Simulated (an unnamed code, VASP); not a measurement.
# AlCo: VASP beside the unnamed code, part 2 of 2

One calculation is typed for both programs; each brings its own data sets and cutoff. How far apart do they land? The cell is taken from a series of runs on this material, whose earlier steps may have relaxed, scaled, displaced or heated it; both programs get it as it stands.

VASP 6.6.1 and the unnamed code.

So far. Step 2 (unnamed code: single point, r2SCAN with rVV10): The run ends at a pressure of 0.53 GPa.

## (3) VASP: single point, r2SCAN with rVV10

Level of this step: r2SCAN with rVV10, spin-polarised from a ferromagnetic start; plane waves and PAW (Al_GW, Co_sv_GW) (VASP).

The same cell, functional, mesh and smearing now go to VASP, with its own data sets and cutoff.

Lines of VASP's logs that name or quote its potential files are left out.

File INCAR:

```
SYSTEM = AlCo
PREC = Accurate
ENCUT = 620
EDIFF = 1E-06
NELM = 100
ISMEAR = -1
SIGMA = 0.05
LREAL = .FALSE.
ALGO = Normal
METAGGA = R2SCAN
LUSE_VDW = .TRUE.
IVDW_NL = 2
BPARAM = 11.95
CPARAM = 0.0093
LASPH = .TRUE.
NBANDS = 18
ISPIN = 2
MAGMOM = -0.02 0.21
LMAXMIX = 4
LORBIT = 11
LWAVE = .FALSE.
LCHARG = .FALSE.
KPAR = 2
ISIF = 2
```

File POSCAR:

```
AlCo
1.0
    2.8169490000      0.0000000000      0.0000000000
    0.0000000000      2.8169490000      0.0000000000
    0.0000000000      0.0000000000      2.8169490000
Al Co
1 1
Direct
    0.0000000000      0.0000000000      0.0000000000
    0.5000000000      0.5000000000      0.5000000000
```

File KPOINTS:

```
Automatic mesh
0
Gamma
8 8 8
0 0 0
```

Potentials, in the order of the species: Al_GW and Co_sv_GW (PBE family, release 64).

Command:

```bash
$ mpirun -np 2 vasp_std
```

Numbers of over 12 decimals in the logs are rounded to 6 here.

What it wrote:

```text
[banner, memory and clock lines left out]
running    2 mpi-ranks, on    1 nodes
 distrk:  each k-point on    1 cores,    2 groups
 distr:  one band on    1 cores,    1 groups

 POSCAR found type information on POSCAR AlCo
 POSCAR found :  2 types and       2 ions
|                                                                             |
|               ----> ADVICE to this user running VASP <----                  |
|                                                                             |
|     You have switched on vdW-DFT.                                           |
|     This routine was written and supplied by Jiri Klimes. We recommend      |
|     that you carefully read and cite the following publications:            |
|       J. Klimes, D.R. Bowler, A. Michelides                                 |
|          J. Phys.: Cond Matt. 22 022201 (2010)                              |
|       J. Klimes, D.R. Bowler, A. Michelides                                 |
|          Phys. Rev. B. 83, 195131 (2011)                                    |
|     and references therein.                                                 |
|                                                                             |

|                                                                             |
|               ----> ADVICE to this user running VASP <----                  |
|                                                                             |
|     You enforced a specific xc type in the INCAR file but a different       |
|     [... a line on the potential file left out ...]
|     I HOPE YOU KNOW WHAT YOU ARE DOING!                                     |
|                                                                             |

 LDA part: xc-table for (None), standard interpolation
 POSCAR, INCAR and KPOINTS ok, starting setup
 FFT: planning ... GRIDC
 FFT: planning ... GRID_SOFT
 FFT: planning ... GRID
 WAVECAR not read
 entering main loop
       N       E                     dE             d eps       ncg     rms          rms(c)
Total rVV10 correction in eV:      0.5631241    22.1799682
Total rVV10 correction in eV:      0.5631241    22.1799682
DAV:   1     0.174914164625E+03    0.17491E+03   -0.14465E+04  3782   0.334E+03
DAV:   2    -0.188337370551E+02   -0.19375E+03   -0.18481E+03  3820   0.798E+02
DAV:   3    -0.312323618503E+02   -0.12399E+02   -0.12164E+02  4252   0.289E+02
DAV:   4    -0.316147195559E+02   -0.38236E+00   -0.38109E+00  4184   0.376E+01
DAV:   5    -0.316294896283E+02   -0.14770E-01   -0.14767E-01  4118   0.443E+00    0.223E+01
Total rVV10 correction in eV:      0.5117519    22.1799660
Total rVV10 correction in eV:      0.5117519    22.1799660
DAV:   6    -0.352361027500E+02   -0.36066E+01   -0.11227E+02  3770   0.628E+02    0.328E+01
Total rVV10 correction in eV:      0.5372263    22.1799637
Total rVV10 correction in eV:      0.5372263    22.1799637
DAV:   7    -0.215887642828E+02    0.13647E+02   -0.42939E+01  3712   0.376E+02    0.174E+00
Total rVV10 correction in eV:      0.5358779    22.1799652
Total rVV10 correction in eV:      0.5358779    22.1799652
DAV:   8    -0.216576234781E+02   -0.68859E-01   -0.66872E-01  4184   0.311E+01    0.165E+00
Total rVV10 correction in eV:      0.5325666    22.1799653
Total rVV10 correction in eV:      0.5325666    22.1799653
DAV:   9    -0.216480702999E+02    0.95532E-02   -0.13479E-01  4126   0.192E+01    0.734E-01
Total rVV10 correction in eV:      0.5333328    22.1799652
Total rVV10 correction in eV:      0.5333328    22.1799652
DAV:  10    -0.216422844267E+02    0.57859E-02   -0.75937E-03  4680   0.372E+00    0.224E-01
Total rVV10 correction in eV:      0.5336909    22.1799652
Total rVV10 correction in eV:      0.5336909    22.1799652
DAV:  11    -0.216419206819E+02    0.36374E-03   -0.23570E-03  4352   0.257E+00    0.869E-02
Total rVV10 correction in eV:      0.5336410    22.1799653
Total rVV10 correction in eV:      0.5336410    22.1799653
DAV:  12    -0.216418786991E+02    0.41983E-04   -0.90612E-05  4734   0.375E-01    0.402E-02
Total rVV10 correction in eV:      0.5336124    22.1799653
Total rVV10 correction in eV:      0.5336124    22.1799653
DAV:  13    -0.216418705998E+02    0.80993E-05   -0.57016E-05  4120   0.436E-01    0.872E-03
Total rVV10 correction in eV:      0.5336194    22.1799653
Total rVV10 correction in eV:      0.5336194    22.1799653
DAV:  14    -0.216418729697E+02   -0.23699E-05   -0.26969E-06  2208   0.682E-02    0.580E-03
Total rVV10 correction in eV:      0.5336188    22.1799653
Total rVV10 correction in eV:      0.5336188    22.1799653
DAV:  15    -0.216418733669E+02   -0.39718E-06   -0.58469E-07  1808   0.206E-02
Total rVV10 correction in eV:      0.5336166    22.1799653
Total rVV10 correction in eV:      0.5336166    22.1799653
Total rVV10 correction in eV:      0.5336211    22.1799653
Total rVV10 correction in eV:      0.5336211    22.1799653
   1 F= -.21641873E+02 E0= -.21638571E+02  d E =-.660435E-02  mag=     0.0023
```

From OUTCAR (step 3):

```text
ion  position               nearest neighbor table
   1  0.000  0.000  0.000-   2 2.44   2 2.44   2 2.44   2 2.44   2 2.44   2 2.44   2 2.44   2 2.44

  LATTYP: Found a simple cubic cell.
 ALAT       =     2.8169490000

 Subroutine GETGRP returns: Found 48 space group operations
 (whereof 48 operations were pure point group operations)

The static configuration has the point symmetry O_h .

 Found     35 irreducible k-points:

   k-points           NKPTS =     35   k-points in BZ     NKDIM =     35   number of bands    NBANDS=     18

   dimension x,y,z NGX =    24 NGY =   24 NGZ =   24
   dimension x,y,z NGXF=    48 NGYF=   48 NGZF=   48

   ENCUT  =  620.0 eV  45.57 Ry    6.75 a.u.   5.72  5.72  5.72*2*pi/ulx,y,z

   NELECT =      20.0000    total number of electrons

 k-points in reciprocal lattice and weights: Automatic mesh
   0.00000000  0.00000000  0.00000000       0.002
   0.12500000  0.00000000  0.00000000       0.012
   0.25000000  0.00000000  0.00000000       0.012
   0.37500000  0.00000000  0.00000000       0.012
   0.50000000  0.00000000  0.00000000       0.006
   0.12500000  0.12500000  0.00000000       0.023
   0.25000000  0.12500000  0.00000000       0.047
   0.37500000  0.12500000  0.00000000       0.047
   0.50000000  0.12500000  0.00000000       0.023
[...]
0.50000000  0.50000000  0.37500000       0.012
   0.50000000  0.50000000  0.50000000       0.002

 average (electrostatic) potential at core
       1 -50.6121       2 -86.7434

 E-fermi :   9.2948

 spin component 1
 k-point     1 :       0.0000    0.0000    0.0000
  band No.  band energies     occupation
    ...
      6       6.0562      1.00000
      7       6.0562      1.00000
      8       8.1668      1.00000
      9       8.1668      1.00000
     10       8.1668      1.00000
     11      15.7311      0.00000
     12      15.7311      0.00000
     13      15.7311      0.00000
     14      18.4798      0.00000
     15      18.4798      0.00000
    ...

 k-point     2 :       0.1250    0.0000    0.0000
  band No.  band energies     occupation
    ...
      6       5.9979      1.00000
      7       6.1478      1.00000
      8       8.0056      1.00000
      9       8.0056      1.00000
     10       8.1838      1.00000
     11      13.4849      0.00000
     12      16.1647      0.00000
     13      16.1647      0.00000
     14      18.4309      0.00000
     15      20.5510      0.00000
    ...

 k-point     3 :       0.2500    0.0000    0.0000
  band No.  band energies     occupation
    ...
      6       5.5234      1.00000
      7       6.3795      1.00000
      8       7.6554      1.00000
      9       7.6554      1.00000
     10       8.2251      1.00000
     11      10.9762      0.00000
     12      17.3379      0.00000
     13      17.3379      0.00000
     14      18.2945      0.00000
     15      22.6862      0.00000
    ...

 k-point     4 :       0.3750    0.0000    0.0000
  band No.  band energies     occupation
    ...
      6       4.0480      1.00000
      7       6.6275      1.00000
      8       7.3471      1.00000
      9       7.3471      1.00000
     10       8.2670      1.00000
     11       9.7907      0.00005
     12      18.1257      0.00000
     13      19.0196      0.00000
     14      19.0196      0.00000
     15      23.8918      0.00000
    ...

 k-point     5 :       0.5000    0.0000    0.0000
  band No.  band energies     occupation
    ...
      6       1.9964      1.00000
      7       6.7354      1.00000
      8       7.2287      1.00000
      9       7.2287      1.00000
     10       8.2845      1.00000
     11       9.5603      0.00492
     12      18.0442      0.00000
     13      20.5741      0.00000
     14      20.5741      0.00000
     15      21.9648      0.00000
    ...

 k-point     6 :       0.1250    0.1250    0.0000
  band No.  band energies     occupation
    ...
      6       6.0551      1.00000
      7       6.1470      1.00000
      8       7.8234      1.00000
      9       7.9920      1.00000
     10       8.0609      1.00000
     11      13.4268      0.00000
     12      14.2841      0.00000
     13      16.5904      0.00000
     14      19.4711      0.00000
     15      21.8118      0.00000
    ...

  Total       -0.3244070     -0.3244070     -0.3244070      0.0000000      0.0000000      0.0000000
  in kB      -23.2521868    -23.2521868    -23.2521868      0.0000000      0.0000000      0.0000000
  external PRESSURE =     -23.2521868 kB  Pullay stress =       0.0000000 kB

  energy-cutoff  :      620.00
  volume of cell :       22.35
      direct lattice vectors                 reciprocal lattice vectors
     2.816949000  0.000000000  0.000000000     0.354994002  0.000000000  0.000000000
     0.000000000  2.816949000  0.000000000     0.000000000  0.354994002  0.000000000
     0.000000000  0.000000000  2.816949000     0.000000000  0.000000000  0.354994002

 POSITION                                       TOTAL-FORCE (eV/Angst)
 -----------------------------------------------------------------------------------
      0.00000      0.00000      0.00000         0.000000      0.000000      0.000000
      1.40847      1.40847      1.40847         0.000000      0.000000      0.000000
 -----------------------------------------------------------------------------------
    total drift:                                0.000000      0.000000     -0.000000

  FREE ENERGIE OF THE ION-ELECTRON SYSTEM (eV)
  ---------------------------------------------------
  free  energy   TOTEN  =       -21.6418733669 eV

  energy  without entropy=      -21.6352690158  energy(sigma->0) =      -21.63857119

 total charge
# of ion       s       p       d       f       tot
--------------------------------------------------
    1        0.453   0.559   0.138   0.000   1.150
    2        2.192   6.316   6.893   0.003  15.404
--------------------------------------------------
tot          2.645   6.875   7.031   0.003  16.553

 magnetization (x)
# of ion       s       p       d       f       tot
--------------------------------------------------
    1       -0.000  -0.000  -0.000   0.000  -0.000
    2       -0.000  -0.000   0.005  -0.000   0.005
--------------------------------------------------
tot         -0.000  -0.000   0.005  -0.000   0.004

[... 6 further parts left out ...]
```

The moments of VASP's start collapse, so its state is non-magnetic.

## (4) Differences

Known differences besides the potentials themselves: VASP starts from the moments at which the unnamed code ended; VASP keeps PBE cores, the unnamed code makes them for the functional; the cutoff is 500 eV in the unnamed code and 620 eV in VASP; site moments are counted in spheres of each program's own size. Total energies have different zeros and are not compared.

Both answers:

| quantity | unnamed code | VASP | difference |
| --- | --- | --- | --- |
| pressure (GPa) | 0.53 | -2.33 | +2.85 |
| pressure without the unnamed code's Pulay correction (GPa) | 0.46 | -2.33 | +2.79 |
| total moment (μB) | 0.14 | 0.00 | +0.14 |
| moment on Co2 (μB) | 0.21 | 0.01 | +0.21 |

By their total or site moments the two runs ended in different magnetic states; the other differences may follow from that, so they don't measure the programs' precision. The unnamed code's pressure holds a Pulay correction of 0.06 GPa; VASP's holds none.

## (5) Outcome

| Property | Result |
| --- | --- |
| difference in total moment (single point, r2SCAN with rVV10) | 0.14 μB |
| difference in pressure (single point, r2SCAN with rVV10) | 2.9 GPa |

What this shows: The difference in pressure is 2.9 GPa (single point, r2SCAN with rVV10), beyond the 1 GPa picked in this series as the mark of a large difference. The runs of the single point, r2SCAN with rVV10 pair ended with unlike moments, so it says little about numerical agreement. By the marks of this series, far apart in the single point, r2SCAN with rVV10 pair: the difference in pressure, 2.9 GPa. What causes the difference of the single point, r2SCAN with rVV10 pair stays open here. How closely two codes agree says nothing of how well the functional describes the real material.

[Lines on the potential files, build, host, timing and source positions are cut from VASP's logs without a mark.]

[Logs are printed without paths, hosts, clocks, repeated set-up lines and the standing remarks that a program may print on its own settings, such as how far it seeks lower states.]

[Hosts, paths, dates, database ids (printed as entryN), source tags and the programs' standing remarks are cut or masked in the printed files.]
